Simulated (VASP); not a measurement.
# KAuF3 (Pm-3m) in VASP: single point with r2SCAN

Aim: the single point of KAuF3 with r2SCAN.

Program: VASP 6.6.1. These are calculated values, not measurements. Logs are shortened: lines on timing, memory, paths and dates and some standing lists are left out, and cuts for length are marked.

### Step 1. The cell of the first run

It takes space group Pm-3m (No. 221, cubic). Conventional cell: a = 4.543 Å, b = 4.543 Å, c = 4.543 Å, α = 90.00°, β = 90.00°, γ = 90.00°. Within 4.2 Å of K (site symmetry m-3m) lie 12 F at 3.21 Å and 8 Au at 3.93 Å. Within 3.0 Å of Au (site symmetry m-3m) lie 6 F at 2.27 Å. Within 3.0 Å of F (site symmetry 4/mmm) lie 2 Au at 2.27 Å.

### Step 2. Single point, r2SCAN

POSCAR

```
KAuF3
1.0
    4.5434120305      0.0000000000      0.0000000000
    0.0000000000      4.5434120305      0.0000000000
    0.0000000000      0.0000000000      4.5434120305
K Au F
1 1 3
Direct
    0.5000000000      0.5000000000      0.5000000000
    0.0000000000      0.0000000000      0.0000000000
    0.5000000000      0.0000000000      0.0000000000
    0.0000000000      0.0000000000      0.5000000000
    0.0000000000      0.5000000000      0.0000000000
```

INCAR.step1

```
ALGO     = Normal         # electronic algorithm
EDIFF    = 1E-5           # SCF threshold, eV
ENCUT    = 660            # plane-wave cutoff, eV
GGA      = PE             # functional
GGA_COMPAT= F            
ISMEAR   = 1              # smearing method
LASPH    = T              # aspherical terms in the spheres
LCHARG   = F              # write CHGCAR
LREAL    = F              # projectors in reciprocal space
LWAVE    = T              # write WAVECAR
NBANDS   = 28             # bands
NELM     = 120            # most SCF steps
PREC     = Accurate       # precision mode
SIGMA    = 0.05           # smearing width, eV
```

INCAR.step2

```
ALGO     = Normal         # electronic algorithm
EDIFF    = 1E-6           # SCF threshold, eV
ENCUT    = 660            # plane-wave cutoff, eV
GGA_COMPAT= F            
ISIF     = 2              # what is computed and relaxed
ISMEAR   = 1              # smearing method
ISTART   = 1            
LASPH    = T              # aspherical terms in the spheres
LCHARG   = F              # write CHGCAR
LMIXTAU  = T            
LREAL    = F              # projectors in reciprocal space
LWAVE    = F              # write WAVECAR
METAGGA  = R2SCAN         # meta-GGA
NBANDS   = 28             # bands
NELM     = 120            # most SCF steps
PREC     = Accurate       # precision mode
SIGMA    = 0.05           # smearing width, eV
```

KPOINTS

```
k-points
0
Gamma
  5 5 5
```

Potentials or basis: VASP PAW PBE potentials, release 64 (K_sv, Au, F).

Command:

```console
$ cat potpaw_PBE.64/K_sv/POTCAR potpaw_PBE.64/Au/POTCAR potpaw_PBE.64/F/POTCAR > POTCAR
$ cp INCAR.step1 INCAR
$ mpirun -np 1 vasp_std > vasp.out
$ cp INCAR.step2 INCAR
$ mpirun -np 1 vasp_std > vasp.out
```

OUTCAR:

```text
EDIFF = 1E-6
   ENCUT = 660
   ISIF = 2
   ISMEAR = 1
   ISTART = 1
   LASPH = T
   LREAL = F
   METAGGA = R2SCAN
   NELM = 120
   PREC = Accurate

 ion  position               nearest neighbor table
   1  0.500  0.500  0.500-
   2  0.000  0.000  0.000-   3 2.27   4 2.27   5 2.27   4 2.27   5 2.27   3 2.27
   3  0.500  0.000  0.000-   2 2.27   2 2.27
   4  0.000  0.000  0.500-   2 2.27   2 2.27
   5  0.000  0.500  0.000-   2 2.27   2 2.27

  LATTYP: Found a simple cubic cell.
 ALAT       =     4.5434120305

  Lattice vectors:

 A1 = (   4.5434120305,   0.0000000000,   0.0000000000)
 A2 = (   0.0000000000,   4.5434120305,   0.0000000000)
 A3 = (   0.0000000000,   0.0000000000,   4.5434120305)

Analysis of symmetry for initial positions (statically):
=====================================================================
 Subroutine PRICEL returns:
 Original cell was already a primitive cell.

 Routine SETGRP: Setting up the symmetry group for a
 simple cubic supercell.

 Subroutine GETGRP returns: Found 48 space group operations
 (whereof 48 operations were pure point group operations)
 out of a pool of 48 trial point group operations.

The static configuration has the point symmetry O_h .

Analysis of symmetry for dynamics (positions and initial velocities):
=====================================================================
 Subroutine PRICEL returns:
 Original cell was already a primitive cell.

 Routine SETGRP: Setting up the symmetry group for a
 simple cubic supercell.

 Subroutine GETGRP returns: Found 48 space group operations
 (whereof 48 operations were pure point group operations)
 out of a pool of 48 trial point group operations.

The dynamic configuration has the point symmetry O_h .

 Subroutine INISYM returns: Found 48 space group operations
 (whereof 48 operations are pure point group operations),
 and found     1 'primitive' translations

----------------------------------------------------------------------------------------

                                     Primitive cell

  volume of cell :      93.7878

  direct lattice vectors                    reciprocal lattice vectors
     4.543412030  0.000000000  0.000000000     0.220098902  0.000000000  0.000000000
     0.000000000  4.543412030  0.000000000     0.000000000  0.220098902  0.000000000
     0.000000000  0.000000000  4.543412030     0.000000000  0.000000000  0.220098902

  length of vectors
     4.543412030  4.543412030  4.543412030     0.220098902  0.220098902  0.220098902

  position of ions in fractional coordinates (direct lattice)
     0.500000000  0.500000000  0.500000000
     0.000000000  0.000000000  0.000000000
     0.500000000  0.000000000  0.000000000
     0.000000000  0.000000000  0.500000000
     0.000000000  0.500000000  0.000000000

  ion indices of the primitive-cell ions
   primitive index   ion index
                 1           1
                 2           2
                 3           3
                 4           4
                 5           5

----------------------------------------------------------------------------------------

 KPOINTS: k-points

Automatic generation of k-mesh.
 Grid dimensions read from file:
 generate k-points for:    5    5    5

 Generating k-lattice:

  Cartesian coordinates                     Fractional coordinates (reciprocal lattice)
     0.044019780  0.000000000  0.000000000     0.200000000  0.000000000  0.000000000
     0.000000000  0.044019780  0.000000000     0.000000000  0.200000000  0.000000000
     0.000000000  0.000000000  0.044019780     0.000000000  0.000000000  0.200000000

  Length of vectors
     0.044019780  0.044019780  0.044019780

  Shift w.r.t. Gamma in fractional coordinates (k-lattice)
     0.000000000  0.000000000  0.000000000

 Subroutine IBZKPT returns following result:
 ===========================================

 Found     10 irreducible k-points:

 Following reciprocal coordinates:
            Coordinates               Weight
  0.000000  0.000000  0.000000      1.000000
  0.200000  0.000000  0.000000      6.000000
  0.400000  0.000000  0.000000      6.000000
  0.200000  0.200000  0.000000     12.000000
  0.400000  0.200000  0.000000     24.000000
  0.400000  0.400000  0.000000     12.000000
  0.200000  0.200000  0.200000      8.000000
  0.400000  0.200000  0.200000     24.000000
  0.400000  0.400000  0.200000     24.000000
  0.400000  0.400000  0.400000      8.000000
   k-points           NKPTS =     10   k-points in BZ     NKDIM =     10   number of bands    NBANDS=     28
   number of dos      NEDOS =    301   number of ions     NIONS =      5
   total plane-waves  NPLWV =  64000
   dimension x,y,z NGX =    40 NGY =   40 NGZ =   40
   dimension x,y,z NGXF=    80 NGYF=   80 NGZF=   80
   ions per type =               1   1   3
   NGX,Y,Z   is equivalent  to a cutoff of  14.64, 14.64, 14.64 a.u.
   NGXF,Y,Z  is equivalent  to a cutoff of  29.27, 29.27, 29.27 a.u.
 SYSTEM =  unknown system
   PREC   = accura    normal or accurate (medium, high low for compatibility)
   ISTART =      1    job   : 0-new  1-cont  2-samecut
   ICHARG =      0    charge: 1-file 2-atom 10-const
   ISPIN  =      1    spin polarized calculation?
   LNONCOLLINEAR =      F non collinear calculations
   LSORBIT =      F    spin-orbit coupling
   LASPH  =      T    aspherical Exc in radial PAW
   ENCUT  =  660.0 eV  48.51 Ry    6.96 a.u.   9.52  9.52  9.52*2*pi/ulx,y,z
   NELM   =    120;   NELMIN=  2; NELMDL=  0     # of ELM steps
   EDIFF  = 0.1E-05   stopping-criterion for ELM
   LREAL  =      F    real-space projection
   EDIFFG = 0.1E-04   stopping-criterion for IOM
   NSW    =      0    number of steps for IOM
   IBRION =     -1    ionic relax: 0-MD 1-quasi-New 2-CG
   NFREE  =      0    steps in history (QN), initial steepest desc. (CG)
   ISIF   =      2    stress and relaxation
   ISYM   =      2    0-nonsym 1-usesym 2-fastsym
   POTIM  = 0.5000    time-step for ionic-motion
   TEBEG  =    0.0;   TEEND  =   0.0 temperature during run
   PSTRESS=    0.0 pullay stress
   NELECT =      41.0000    total number of electrons
   NUPDOWN=      -1.0000    fix difference up-down
   EMIN   =  10.00;   EMAX   =-10.00  energy-range for DOS
   EFERMI =   0.00;   METHOD = LEGACY
   ISMEAR =     1;   SIGMA  =   0.05  broadening in eV -4-tet -1-fermi 0-gaus
   EFERMI_NEDOS =   21; number of points for ismear=-14 and -15
   IALGO  =     38    algorithm
   IMIX   =      4    mixing-type and parameters
     AMIX     =   0.40;   BMIX     =  1.00
     AMIX_MAG =   1.60;   BMIX_MAG =  1.00
  volume/ion in A,a.u.               =      18.76       126.58
  Fermi-wavevector in a.u.,A,eV,Ry     =   1.242474  2.347935 21.003882  1.543742
  Thomas-Fermi vector in A             =   2.376827
   LORBIT       =      0    0 simple, 1 ext, 2 COOP (PROOUT), +10 PAW based schemes
   METAGGA = R2SCAN    functional components
   LHFCALC =     F    Hartree Fock is set to
   AEXX    =    0.0000 exact exchange contribution
   IVDW    =     0    specifies the selected vdW correction
   LEPSILON=     F    determine dielectric tensor
   LRPA    =     F    only Hartree local field effects (RPA)
 non-spin polarized calculation
 Methfessel and Paxton  Order N= 1 SIGMA  =   0.05
  energy-cutoff  :      660.00
  volume of cell :       93.79
 maximum number of plane-waves:      3695
 NGX is ok and might be reduce to    40
   NGX = 19   NGY = 19   NGZ = 19

 number of electron      40.9999975 magnetization

 Free energy of the ion-electron system (eV)
  ---------------------------------------------------
  ext. energy  EPLUGINS =         0.00000000
  ---------------------------------------------------
  free energy    TOTEN  =       -74.61085127 eV

  energy without entropy =      -74.60818767  energy(sigma->0) =      -74.60996341

 E-fermi :   0.0114     XC(G=0):  -9.0847

 val. band max:        0.0077335317   @ k =   0.4000   0.2000   0.2000
 cond. band min:       0.6925989003   @ k =   0.4000   0.4000   0.4000
 fundamental gap:      0.6848653687
 Fermi energy:         0.0114373013

 k-point     1 :       0.0000    0.0000    0.0000
  band No.  band energies     occupation
      1     -30.2710      2.00000
      2     -23.5778      2.00000
      3     -23.3648      2.00000
      4     -23.3648      2.00000
      5     -12.9541      2.00000
      6     -12.9541      2.00000
[... 20 lines left out ...]
     27       9.7073      0.00000
     28       9.7073      0.00000

 k-point     2 :       0.2000    0.0000    0.0000
  band No.  band energies     occupation
      1     -30.2700      2.00000
      2     -23.5548      2.00000
      3     -23.3648      2.00000
      4     -23.3642      2.00000
      5     -12.9603      2.00000
      6     -12.9514      2.00000
[... 20 lines left out ...]
     27       9.4371      0.00000
     28       9.7121      0.00000

 k-point     3 :       0.4000    0.0000    0.0000
  band No.  band energies     occupation
      1     -30.2685      2.00000
      2     -23.5181      2.00000
      3     -23.3641      2.00000
      4     -23.3634      2.00000
      5     -12.9703      2.00000
      6     -12.9470      2.00000
[... 20 lines left out ...]
     27       9.1440      0.00000
     28       9.7200      0.00000

 k-point     4 :       0.2000    0.2000    0.0000
  band No.  band energies     occupation
      1     -30.2691      2.00000
      2     -23.5311      2.00000
      3     -23.3648      2.00000
      4     -23.3639      2.00000
      5     -12.9638      2.00000
      6     -12.9558      2.00000
[... 144 lines left out ...]
     27       9.5074      0.00000
     28       9.7268      0.00000

 k-point     9 :       0.4000    0.4000    0.2000
  band No.  band energies     occupation
      1     -30.2656      2.00000
      2     -23.4255      2.00000
      3     -23.3639      2.00000
      4     -23.3631      2.00000
      5     -12.9838      2.00000
      6     -12.9813      2.00000
[... 20 lines left out ...]
     27       9.6497      0.00000
     28       9.6671      0.00000

 k-point    10 :       0.4000    0.4000    0.4000
  band No.  band energies     occupation
      1     -30.2645      2.00000
      2     -23.3839      2.00000
      3     -23.3623      2.00000
      4     -23.3623      2.00000
      5     -12.9904      2.00000
      6     -12.9904      2.00000
[... 20 lines left out ...]
     27       9.6823      0.00000
     28       9.6823      0.00000

------------------------ aborting loop because EDIFF is reached ----------------------------------------

  FORCE on cell =-STRESS in cart. coord.  units (eV):
  Direction    XX          YY          ZZ          XY          YZ          ZX
  --------------------------------------------------------------------------------------
  -------------------------------------------------------------------------------------
  Total       -3.0426588     -3.0426588     -3.0426588     -0.0000000      0.0000000     -0.0000000
  in kB      -51.9777495    -51.9777495    -51.9777495     -0.0000000      0.0000000     -0.0000000
  external PRESSURE =     -51.9777495 kB  Pullay stress =       0.0000000 kB

 VOLUME and BASIS-vectors are now :
 -----------------------------------------------------------------------------
  energy-cutoff  :      660.00
  volume of cell :       93.79
      direct lattice vectors                 reciprocal lattice vectors
     4.543412030  0.000000000  0.000000000     0.220098902  0.000000000  0.000000000
     0.000000000  4.543412030  0.000000000     0.000000000  0.220098902  0.000000000
     0.000000000  0.000000000  4.543412030     0.000000000  0.000000000  0.220098902

 POSITION                                       TOTAL-FORCE (eV/Angst)
 -----------------------------------------------------------------------------------
      2.27171      2.27171      2.27171         0.000000      0.000000      0.000000
      0.00000      0.00000      0.00000         0.000000      0.000000      0.000000
      2.27171      0.00000      0.00000         0.000000      0.000000      0.000000
      0.00000      0.00000      2.27171         0.000000      0.000000      0.000000
      0.00000      2.27171      0.00000         0.000000      0.000000      0.000000
 -----------------------------------------------------------------------------------
    total drift:                                0.000000      0.000000     -0.000000

  FREE ENERGIE OF THE ION-ELECTRON SYSTEM (eV)
  ---------------------------------------------------
  free  energy   TOTEN  =       -74.6108512729 eV

  energy  without entropy=      -74.6081876704  energy(sigma->0) =      -74.60996341
```

It took 3.4 min on 1 thread of Intel Xeon (Emerald Rapids), shared host; peak memory 0.28 GiB.

What came out:

```yaml
Free_energy: -74.6109 eV
Pressure: -5.2 GPa
Band_gap_on_the_k_mesh: zero (an odd number of electrons rules out a gap without spin polarisation)
```

Levels at points of the mesh, in eV from the Fermi level:
```tsv
k point	band 19	band 20	band 21	band 22	band 23	band 24
(0.00, 0.00, 0.00)	-2.67	-2.01	-2.01	1.37	7.15	7.49
```

Caveat: the cell stands under tension; the PAW data sets were made with another functional, which shifts forces and pressure a little; spin-orbit coupling is left out, which moves the levels of the heavy elements; an odd number of electrons without spin polarisation forces a metal; a magnetic or distorted state may lie lower.

The gap in the log of VASP goes by the Fermi energy; the results here count the filled bands.